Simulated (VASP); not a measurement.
# MgNi3C (Pm-3m) in VASP: notebook, part 2 of 2

VASP 6.6.1. The steps go on from the part before.

### 3 Single point, PBEsol (11.81 Å³/atom)

This run uses another cell than the first one, of 11.81 Å³/atom.

File INCAR:

```
PREC     = Accurate       # precision mode
ENCUT    = 520            # plane-wave cutoff, eV
EDIFF    = 1E-6           # SCF threshold, eV
ISMEAR   = 0              # smearing method
SIGMA    = 0.1            # smearing width, eV
LREAL    = F              # projectors in reciprocal space
LASPH    = T              # aspherical terms in the spheres
NELM     = 80             # most SCF steps
ALGO     = Normal         # electronic algorithm
ISIF     = 2              # what is computed and relaxed
LWAVE    = F              # write WAVECAR
LCHARG   = F              # write CHGCAR
GGA      = PS             # functional
NBANDS   = 26             # bands
```

File KPOINTS:

```
regular mesh
0
Gamma
  10 10 10
```

File POSCAR:

```
MgNi3C
1.0
    3.8939695028      0.0000000000      0.0000000000
    0.0000000000      3.8939695028      0.0000000000
    0.0000000000      0.0000000000      3.8939695028
Mg Ni C
1 3 1
Direct
    0.0000000000      0.0000000000      0.0000000000
    0.0000000000      0.5000000000      0.5000000000
    0.5000000000      0.0000000000      0.5000000000
    0.5000000000      0.5000000000      0.0000000000
    0.5000000000      0.5000000000      0.5000000000
```

Potentials or basis: VASP PAW PBE potentials, release 64 (Mg, Ni, C).

Started as:

```console
cat potpaw_PBE.64/Mg/POTCAR potpaw_PBE.64/Ni/POTCAR potpaw_PBE.64/C/POTCAR > POTCAR
mpirun -np 1 vasp_std > vasp.out
```

OUTCAR:

```text
PREC = Accurate
   ENCUT = 520
   EDIFF = 1E-6
   ISMEAR = 0
   LREAL = F
   LASPH = T
   NELM = 80
   ISIF = 2
   GGA = PS

 ion  position               nearest neighbor table
   1  0.000  0.000  0.000-   2 2.75   3 2.75   4 2.75   2 2.75   3 2.75   2 2.75   4 2.75   2 2.75
                             3 2.75   4 2.75   3 2.75   4 2.75
   2  0.000  0.500  0.500-   5 1.95   5 1.95   4 2.75   1 2.75   1 2.75   4 2.75   1 2.75   3 2.75
                             1 2.75   3 2.75   4 2.75   3 2.75   4 2.75   3 2.75
   3  0.500  0.000  0.500-   5 1.95   5 1.95   4 2.75   1 2.75   1 2.75   4 2.75   2 2.75   4 2.75
                             2 2.75   4 2.75   1 2.75   2 2.75   1 2.75   2 2.75
   4  0.500  0.500  0.000-   5 1.95   5 1.95   3 2.75   1 2.75   2 2.75   3 2.75   2 2.75   1 2.75
                             3 2.75   3 2.75   1 2.75   2 2.75   2 2.75   1 2.75
   5  0.500  0.500  0.500-   2 1.95   3 1.95   4 1.95   4 1.95   3 1.95   2 1.95

  LATTYP: Found a simple cubic cell.
 ALAT       =     3.8939695028

  Lattice vectors:

 A1 = (   3.8939695028,   0.0000000000,   0.0000000000)
 A2 = (   0.0000000000,   3.8939695028,   0.0000000000)
 A3 = (   0.0000000000,   0.0000000000,   3.8939695028)

Analysis of symmetry for initial positions (statically):
=====================================================================
 Subroutine PRICEL returns:
 Original cell was already a primitive cell.

 Routine SETGRP: Setting up the symmetry group for a
 simple cubic supercell.

 Subroutine GETGRP returns: Found 48 space group operations
 (whereof 48 operations were pure point group operations)
 out of a pool of 48 trial point group operations.

The static configuration has the point symmetry O_h .

Analysis of symmetry for dynamics (positions and initial velocities):
=====================================================================
 Subroutine PRICEL returns:
 Original cell was already a primitive cell.

 Routine SETGRP: Setting up the symmetry group for a
[... 133 lines left out ...]
  volume/ion in A,a.u.               =      11.81        79.69
  Fermi-wavevector in a.u.,A,eV,Ry     =   1.388193  2.623304 26.219505  1.927079
  Thomas-Fermi vector in A             =   2.512342
   LORBIT       =      0    0 simple, 1 ext, 2 COOP (PROOUT), +10 PAW based schemes
   GGA     = PS    functional components
   LHFCALC =     F    Hartree Fock is set to
   AEXX    =    0.0000 exact exchange contribution
   IVDW    =     0    specifies the selected vdW correction
   LEPSILON=     F    determine dielectric tensor
   LRPA    =     F    only Hartree local field effects (RPA)
 non-spin polarized calculation
 Gauss-broadening in eV      SIGMA  =   0.10
  energy-cutoff  :      520.00
  volume of cell :       59.04
 maximum number of plane-waves:      1622
 NGX is ok and might be reduce to    30
   NGX = 15   NGY = 15   NGZ = 15

 number of electron      36.0000047 magnetization

 Free energy of the ion-electron system (eV)
  ---------------------------------------------------
  ext. energy  EPLUGINS =         0.00000000
  ---------------------------------------------------
  free energy    TOTEN  =       -30.38156914 eV

  energy without entropy =      -30.35181932  energy(sigma->0) =      -30.36669423

 E-fermi :   6.7852     XC(G=0): -11.8898

 val. band max:        6.7715175072   @ k =   0.2000   0.2000   0.1000
 cond. band min:       6.7910560422   @ k =   0.3000   0.3000   0.2000
 fundamental gap:      0.0195385349
 Fermi energy:         6.7851771366

 k-point     1 :       0.0000    0.0000    0.0000
  band No.  band energies     occupation
      1      -6.1537      2.00000
      2       0.9358      2.00000
      3       3.6427      2.00000
      4       3.6427      2.00000
      5       3.6427      2.00000
      6       3.7772      2.00000
[... 685 lines left out ...]
     25      14.3451      0.00000
     26      14.8393      0.00000

 [... further k-points ...]

------------------------ aborting loop because EDIFF is reached ----------------------------------------

  FORCE on cell =-STRESS in cart. coord.  units (eV):
  Direction    XX          YY          ZZ          XY          YZ          ZX
  --------------------------------------------------------------------------------------
  -------------------------------------------------------------------------------------
  Total       -5.3782157     -5.3782157     -5.3782157      0.0000000      0.0000000      0.0000000
  in kB     -145.9389307   -145.9389307   -145.9389307      0.0000000      0.0000000      0.0000000
  external PRESSURE =    -145.9389307 kB  Pullay stress =       0.0000000 kB

 VOLUME and BASIS-vectors are now :
 -----------------------------------------------------------------------------
  energy-cutoff  :      520.00
  volume of cell :       59.04
      direct lattice vectors                 reciprocal lattice vectors
     3.893969503  0.000000000  0.000000000     0.256807353  0.000000000  0.000000000
     0.000000000  3.893969503  0.000000000     0.000000000  0.256807353  0.000000000
     0.000000000  0.000000000  3.893969503     0.000000000  0.000000000  0.256807353

 POSITION                                       TOTAL-FORCE (eV/Angst)
 -----------------------------------------------------------------------------------
      0.00000      0.00000      0.00000         0.000000      0.000000      0.000000
      0.00000      1.94698      1.94698         0.000000      0.000000      0.000000
      1.94698      0.00000      1.94698         0.000000      0.000000      0.000000
      1.94698      1.94698      0.00000         0.000000      0.000000      0.000000
      1.94698      1.94698      1.94698         0.000000      0.000000      0.000000
 -----------------------------------------------------------------------------------
    total drift:                                0.000000      0.000000     -0.000000

  FREE ENERGIE OF THE ION-ELECTRON SYSTEM (eV)
  ---------------------------------------------------
  free  energy   TOTEN  =       -30.3815691441 eV

  energy  without entropy=      -30.3518193234  energy(sigma->0) =      -30.36669423
```

OSZICAR:

```text
N       E                     dE             d eps       ncg     rms          rms(c)
DAV:   1     0.219943111324E+03    0.21994E+03   -0.16580E+04  2968   0.171E+03
DAV:   2    -0.179866272992E+02   -0.23793E+03   -0.22594E+03  2916   0.324E+02
DAV:   3    -0.356145585824E+02   -0.17628E+02   -0.16864E+02  3330   0.106E+02
DAV:   4    -0.362672674682E+02   -0.65271E+00   -0.64745E+00  3298   0.192E+01
DAV:   5    -0.362816217637E+02   -0.14354E-01   -0.14351E-01  3242   0.271E+00    0.228E+01
DAV:   6    -0.376516666218E+02   -0.13700E+01   -0.59127E+01  3530   0.132E+02    0.245E+01
DAV:   7    -0.303995583969E+02    0.72521E+01   -0.22572E+01  3430   0.827E+01    0.341E+00
DAV:   8    -0.304182988680E+02   -0.18740E-01   -0.11692E+00  3056   0.681E+00    0.185E+00
DAV:   9    -0.303826170233E+02    0.35682E-01   -0.44212E-02  3746   0.304E+00    0.311E-01
DAV:  10    -0.303818966142E+02    0.72041E-03   -0.78996E-03  3004   0.717E-01    0.164E-01
DAV:  11    -0.303816444738E+02    0.25214E-03   -0.19700E-03  4134   0.286E-01    0.827E-02
DAV:  12    -0.303815711691E+02    0.73305E-04   -0.14471E-04  4128   0.144E-01    0.225E-02
DAV:  13    -0.303815693933E+02    0.17758E-05   -0.47290E-05  3480   0.408E-02    0.382E-03
DAV:  14    -0.303815691441E+02    0.24926E-06   -0.19178E-06  2204   0.166E-02
   1 F= -.30381569E+02 E0= -.30366694E+02  d E =-.297498E-01
```

stdout:

```text
POSCAR found type information on POSCAR MgNiC
 POSCAR found :  3 types and       5 ions
 scaLAPACK will be used
 -----------------------------------------------------------------------------
|                                                                             |
|                                                                             |
|     You enforced a specific xc type in the INCAR file but a different       |
|     I HOPE YOU KNOW WHAT YOU ARE DOING!                                     |
|                                                                             |
 -----------------------------------------------------------------------------

 LDA part: xc-table for (Slater+PW92), standard interpolation
 POSCAR, INCAR and KPOINTS ok, starting setup
 FFT: planning ... GRIDC
 FFT: planning ... GRID_SOFT
 FFT: planning ... GRID
 WAVECAR not read
 entering main loop
```

It took 89 s on 1 thread of Intel Xeon 8259CL, shared host; peak memory 0.23 GiB.

What came out:

```
Free energy            : -30.3816 eV
Pressure               : -14.6 GPa
Band gap on the k mesh : zero (bands 18 and 19 overlap by 0.80 eV)
```

Caveat: the cell stands under tension; the PAW data sets were made with another functional, which shifts forces and pressure a little.

### 4 Relaxation of cell and atoms, PBEsol

This run uses another cell than the first one, of 11.05 Å³/atom.

File INCAR:

```
SYSTEM = MgNi3C
  ALGO = Normal
  EDIFF = 1E-6
  EDIFFG = -0.005
  ENCUT = 600
  GGA = PS
  IBRION = 2
  ISIF = 3
  ISMEAR = 0
  LASPH = .True.
  LCHARG = .False.
  LREAL = .False.
  LWAVE = .False.
  NELM = 100
  NSW = 100
  PREC = Accurate
  SIGMA = 0.1
```

File KPOINTS:

```
k-points
0
Gamma
  10 10 10
  0 0 0
```

POSCAR: that of step 3 with these lines changed.

```diff
@@ -2,5 +2,5 @@
 1.0
-    3.8939695028      0.0000000000      0.0000000000
-    0.0000000000      3.8939695028      0.0000000000
-    0.0000000000      0.0000000000      3.8939695028
+    3.8089000000      0.0000000000      0.0000000000
+    0.0000000000      3.8089000000      0.0000000000
+    0.0000000000      0.0000000000      3.8089000000
 Mg Ni C
```

Started as:

```console
cat potpaw_PBE.64/Mg/POTCAR potpaw_PBE.64/Ni/POTCAR potpaw_PBE.64/C/POTCAR > POTCAR
mpirun -np 1 vasp_std > vasp.out
```

Run time: 3.4 min. Hardware: 1 thread of Intel Xeon 8259CL, shared host; peak memory 0.24 GiB.

It converged, with:

```
Free energy                           : -30.6470 eV
Relaxed volume                        : 10.74 Å³/atom
Relaxed cell                          : a = 3.773 Å, b = 3.773 Å, c = 3.773 Å, α = 90.00°, β = 90.00°, γ = 90.00°
Space group after relaxing (to 0.1 Å) : Pm-3m (No. 221)
Energy gained by relaxing             : 5.1 meV/atom
Ionic steps                           : 3
Pressure after relaxing               : 0.0 GPa
Band gap on the k mesh                : zero (bands 18 and 19 overlap by 0.92 eV)
```

Step by step:
```
step  energy change (eV)  largest force (eV/Å)  pressure (GPa)  volume (Å³)
   1              0.0000                0.0000           -5.06        55.26
   2             -0.0091                0.0000            4.59        52.51
   3             -0.0256                0.0000            0.03        53.70
```

Final structure:
```cif
data_structure
_symmetry_space_group_name_H-M 'P 1'
_symmetry_Int_Tables_number 1
_cell_length_a 3.7727
_cell_length_b 3.7727
_cell_length_c 3.7727
_cell_angle_alpha 90.000
_cell_angle_beta 90.000
_cell_angle_gamma 90.000
_cell_volume 53.70
loop_
_atom_site_label
_atom_site_type_symbol
_atom_site_fract_x
_atom_site_fract_y
_atom_site_fract_z
_atom_site_occupancy
Mg1 Mg 0.00000 0.00000 0.00000 1
Ni1 Ni 0.00000 0.50000 0.50000 1
Ni2 Ni 0.50000 0.00000 0.50000 1
Ni3 Ni 0.50000 0.50000 0.00000 1
C1 C 0.50000 0.50000 0.50000 1
```

Levels at points of the mesh, in eV from the Fermi level:
```csv
k point,band 15,band 16,band 17,band 18,band 19,band 20,band 21,band 22
"(0.00, 0.00, 0.00)",-1.41,-0.75,-0.75,-0.75,-0.47,3.43,5.17,5.17
"(0.50, 0.00, 0.00)",-1.41,-1.02,-0.75,0.16,0.16,3.54,4.24,5.84
"(0.50, 0.50, 0.00)",-1.38,-1.03,-0.41,-0.09,-0.09,1.32,4.83,5.73
"(0.50, 0.50, 0.50)",-1.07,-1.07,-0.69,-0.69,-0.69,1.25,1.25,1.25
```

Caveat: the PAW data sets were made with another functional, which shifts forces and pressure a little.

### 5 Overview

| task | cell | cutoff (eV) | gap on the mesh (eV) | pressure (GPa) |
| --- | --- | --- | --- | --- |
| single point | a = 3.846 Å, 5 atoms | 520 | none | -9.6 |
| single point | a = 3.894 Å, 5 atoms | 520 | none | -14.6 |
| relaxation of cell and atoms | relaxed from a = 3.809 Å, 5 atoms | 600 | none | 0.0 |

Alike in all rows: level PBEsol; potentials or basis VASP PAW PBE potentials, release 64 (Mg, Ni, C); no spin polarisation; k mesh 10 × 10 × 10; smearing gaussian 0.1 eV.

Caveats: the PAW data sets were made with another functional, which shifts forces and pressure a little; the cell stands under tension (at least some runs).

Total energies depend on the potentials used, so only differences within one code and one set of settings carry meaning.
